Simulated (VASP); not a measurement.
# Cs2AlTlBr6 (Fm-3m) in VASP: single point with PBEsol

Aim: the single point of Cs2AlTlBr6 with PBEsol.

Everything below comes from runs of VASP 6.6.1. Logs are shortened: lines on timing, memory, paths and dates and some standing lists are left out, and cuts for length are marked.

## (1) The cell of the first run

It takes space group Fm-3m (No. 225, cubic). The conventional cell has a = 11.504 Å, b = 11.504 Å, c = 11.504 Å, α = 90.00°, β = 90.00°, γ = 90.00°. Cs (site symmetry -43m) has 12 Br at 4.08 Å and 4 Al at 4.98 Å and 4 Tl at 4.98 Å within 5.4 Å. Al (site symmetry m-3m) has 6 Br at 2.54 Å within 3.3 Å. Within 4.2 Å of Tl (site symmetry m-3m) lie 6 Br at 3.21 Å. Within 3.3 Å of Br (site symmetry 4mm) lie 1 Al at 2.54 Å and 1 Tl at 3.21 Å.

## (2) Single point, PBEsol

INCAR reads:

```
PREC = Accurate ; ENCUT = 520
EDIFF = 1E-7 ; ISMEAR = 0
SIGMA = 0.01 ; LREAL = False
LASPH = True ; NELM = 100
ALGO = Normal ; ISIF = 2
LWAVE = False ; LCHARG = False
GGA = PS ; NBANDS = 49
```

KPOINTS reads:

```
Automatic mesh
0
Gamma
  3 3 3
```

POSCAR reads:

```
Cs2AlTlBr6
1.0
    0.0000000000      5.7519390000      5.7519390000
    5.7519390000      0.0000000000      5.7519390000
    5.7519390000      5.7519390000      0.0000000000
Cs Al Tl Br
2 1 1 6
Direct
    0.7500000000      0.7500000000      0.7500000000
    0.2500000000      0.2500000000      0.2500000000
    0.0000000000      0.0000000000      0.0000000000
    0.5000000000      0.5000000000      0.5000000000
    0.7794120000      0.2205880000      0.2205880000
    0.2205880000      0.2205880000      0.7794120000
    0.2205880000      0.7794120000      0.7794120000
    0.2205880000      0.7794120000      0.2205880000
    0.7794120000      0.2205880000      0.7794120000
    0.7794120000      0.7794120000      0.2205880000
```

Potentials or basis: VASP PAW PBE potentials, release 64 (Cs_sv, Al, Tl_d, Br).

Run with:

```console
$ cat potpaw_PBE.64/Cs_sv/POTCAR potpaw_PBE.64/Al/POTCAR potpaw_PBE.64/Tl_d/POTCAR potpaw_PBE.64/Br/POTCAR > POTCAR
$ mpirun -np 1 vasp_std > vasp.out
```

OUTCAR:

```text
PREC = Accurate
   ENCUT = 520
   EDIFF = 1E-7
   ISMEAR = 0
   LREAL = False
   LASPH = True
   NELM = 100
   ISIF = 2
   GGA = PS

 ion  position               nearest neighbor table
   1  0.750  0.750  0.750-
   2  0.250  0.250  0.250-
   3  0.000  0.000  0.000-   5 2.54   6 2.54   7 2.54   8 2.54   9 2.54  10 2.54
   4  0.500  0.500  0.500-   5 3.21   6 3.21   7 3.21   8 3.21   9 3.21  10 3.21
   5  0.779  0.221  0.221-   3 2.54   4 3.21
   6  0.221  0.221  0.779-   3 2.54   4 3.21
   7  0.221  0.779  0.779-   3 2.54   4 3.21
   8  0.221  0.779  0.221-   3 2.54   4 3.21
   9  0.779  0.221  0.779-   3 2.54   4 3.21
  10  0.779  0.779  0.221-   3 2.54   4 3.21

  LATTYP: Found a face centered cubic cell.
 ALAT       =    11.5038780000

  Lattice vectors:

 A1 = (   0.0000000000,   5.7519390000,   5.7519390000)
 A2 = (   5.7519390000,   0.0000000000,   5.7519390000)
 A3 = (   5.7519390000,   5.7519390000,   0.0000000000)

Analysis of symmetry for initial positions (statically):
=====================================================================
 Subroutine PRICEL returns:
 Original cell was already a primitive cell.

 Routine SETGRP: Setting up the symmetry group for a
 face centered cubic supercell.

 Subroutine GETGRP returns: Found 48 space group operations
 (whereof 48 operations were pure point group operations)
 out of a pool of 48 trial point group operations.

The static configuration has the point symmetry O_h .

Analysis of symmetry for dynamics (positions and initial velocities):
=====================================================================
 Subroutine PRICEL returns:
 Original cell was already a primitive cell.

 Routine SETGRP: Setting up the symmetry group for a
 face centered cubic supercell.

 Subroutine GETGRP returns: Found 48 space group operations
 (whereof 48 operations were pure point group operations)
 out of a pool of 48 trial point group operations.

The dynamic configuration has the point symmetry O_h .

 Subroutine INISYM returns: Found 48 space group operations
 (whereof 48 operations are pure point group operations),
 and found     1 'primitive' translations
[... 90 lines left out ...]
   EDIFF  = 0.1E-06   stopping-criterion for ELM
   LREAL  =      F    real-space projection
   EDIFFG = 0.1E-05   stopping-criterion for IOM
   NSW    =      0    number of steps for IOM
   IBRION =     -1    ionic relax: 0-MD 1-quasi-New 2-CG
   NFREE  =      0    steps in history (QN), initial steepest desc. (CG)
   ISIF   =      2    stress and relaxation
   ISYM   =      2    0-nonsym 1-usesym 2-fastsym
   POTIM  = 0.5000    time-step for ionic-motion
   TEBEG  =    0.0;   TEEND  =   0.0 temperature during run
   PSTRESS=    0.0 pullay stress
   NELECT =      76.0000    total number of electrons
   NUPDOWN=      -1.0000    fix difference up-down
   EMIN   =  10.00;   EMAX   =-10.00  energy-range for DOS
   EFERMI =   0.00;   METHOD = LEGACY
   ISMEAR =     0;   SIGMA  =   0.01  broadening in eV -4-tet -1-fermi 0-gaus
   EFERMI_NEDOS =   21; number of points for ismear=-14 and -15
   IALGO  =     38    algorithm
   IMIX   =      4    mixing-type and parameters
     AMIX     =   0.40;   BMIX     =  1.00
     AMIX_MAG =   1.60;   BMIX_MAG =  1.00
  volume/ion in A,a.u.               =      38.06       256.84
  Fermi-wavevector in a.u.,A,eV,Ry     =   0.956875  1.808231 12.457620  0.915609
  Thomas-Fermi vector in A             =   2.085842
   LORBIT       =      0    0 simple, 1 ext, 2 COOP (PROOUT), +10 PAW based schemes
   GGA     = PS    functional components
   LHFCALC =     F    Hartree Fock is set to
   AEXX    =    0.0000 exact exchange contribution
   IVDW    =     0    specifies the selected vdW correction
   LEPSILON=     F    determine dielectric tensor
   LRPA    =     F    only Hartree local field effects (RPA)
 non-spin polarized calculation
 Gauss-broadening in eV      SIGMA  =   0.01
  energy-cutoff  :      520.00
  volume of cell :      380.60
 maximum number of plane-waves:     10293
   NGX = 31   NGY = 31   NGZ = 31

 number of electron      75.9999998 magnetization

 Free energy of the ion-electron system (eV)
  ---------------------------------------------------
  ext. energy  EPLUGINS =         0.00000000
  ---------------------------------------------------
  free energy    TOTEN  =       -33.03130002 eV

  energy without entropy =      -33.03130002  energy(sigma->0) =      -33.03130002

 E-fermi :  -0.2585     XC(G=0):  -7.8417

 val. band max:       -0.3087154492   @ k =   0.0000   0.0000   0.0000
 cond. band min:       2.6652948125   @ k =   0.3333   0.0000   0.0000
 fundamental gap:      2.9740102618
 Fermi energy:        -0.2584507572

 k-point     1 :       0.0000    0.0000    0.0000
  band No.  band energies     occupation
      1     -20.2492      2.00000
      2     -20.2451      2.00000
      3     -13.9390      2.00000
      4     -13.4062      2.00000
      5     -13.4062      2.00000
      6     -13.4062      2.00000
[... 197 lines left out ...]
     48       6.6208      0.00000
     49       6.7239      0.00000

------------------------ aborting loop because EDIFF is reached ----------------------------------------

  FORCE on cell =-STRESS in cart. coord.  units (eV):
  Direction    XX          YY          ZZ          XY          YZ          ZX
  --------------------------------------------------------------------------------------
  -------------------------------------------------------------------------------------
  Total       -3.1458487     -3.1458487     -3.1458487      0.0000000      0.0000000     -0.0000000
  in kB      -13.2426713    -13.2426713    -13.2426713      0.0000000      0.0000000     -0.0000000
  external PRESSURE =     -13.2426713 kB  Pullay stress =       0.0000000 kB

 VOLUME and BASIS-vectors are now :
 -----------------------------------------------------------------------------
  energy-cutoff  :      520.00
  volume of cell :      380.60
      direct lattice vectors                 reciprocal lattice vectors
     0.000000000  5.751939000  5.751939000    -0.086927208  0.086927208  0.086927208
     5.751939000  0.000000000  5.751939000     0.086927208 -0.086927208  0.086927208
     5.751939000  5.751939000  0.000000000     0.086927208  0.086927208 -0.086927208

 POSITION                                       TOTAL-FORCE (eV/Angst)
 -----------------------------------------------------------------------------------
      8.62791      8.62791      8.62791        -0.000000      0.000000     -0.000000
      2.87597      2.87597      2.87597        -0.000000      0.000000      0.000000
      0.00000      0.00000      0.00000        -0.000000      0.000000     -0.000000
      5.75194      5.75194      5.75194        -0.000000      0.000000      0.000000
      2.53762      5.75194      5.75194        -0.048341      0.000000      0.000000
      5.75194      5.75194      2.53762        -0.000000      0.000000     -0.048341
      8.96626      5.75194      5.75194         0.048341      0.000000      0.000000
      5.75194      2.53762      5.75194        -0.000000     -0.048341      0.000000
      5.75194      8.96626      5.75194        -0.000000      0.048341      0.000000
      5.75194      5.75194      8.96626        -0.000000      0.000000      0.048341
 -----------------------------------------------------------------------------------
    total drift:                                0.000000      0.000000      0.000000

  FREE ENERGIE OF THE ION-ELECTRON SYSTEM (eV)
  ---------------------------------------------------
  free  energy   TOTEN  =       -33.0313000222 eV

  energy  without entropy=      -33.0313000222  energy(sigma->0) =      -33.03130002
```

Run time: 2 min. Hardware: 1 thread of AMD EPYC 7R13 (Zen 3), shared host; peak memory 0.52 GiB.

What came out:

| Quantity | Value |
| --- | --- |
| Free energy | -33.0313 eV |
| Pressure | -1.3 GPa |
| Largest force | 0.048 eV/Å |
| Band gap on the k mesh | 2.97 eV, indirect (least direct gap 3.08 eV) |

Forces on the atoms (eV/Å):
```
Cs   0.000  0.000  0.000
Cs   0.000  0.000  0.000
Al   0.000  0.000  0.000
Tl   0.000  0.000  0.000
Br  -0.048  0.000  0.000
Br   0.000  0.000 -0.048
Br   0.048  0.000  0.000
Br   0.000 -0.048  0.000
Br   0.000  0.048  0.000
Br   0.000  0.000  0.048
```

Caveat: the PAW data sets were made with another functional, which shifts forces and pressure a little; spin-orbit coupling is left out, which moves the levels of the heavy elements. A k mesh can miss the band edges.
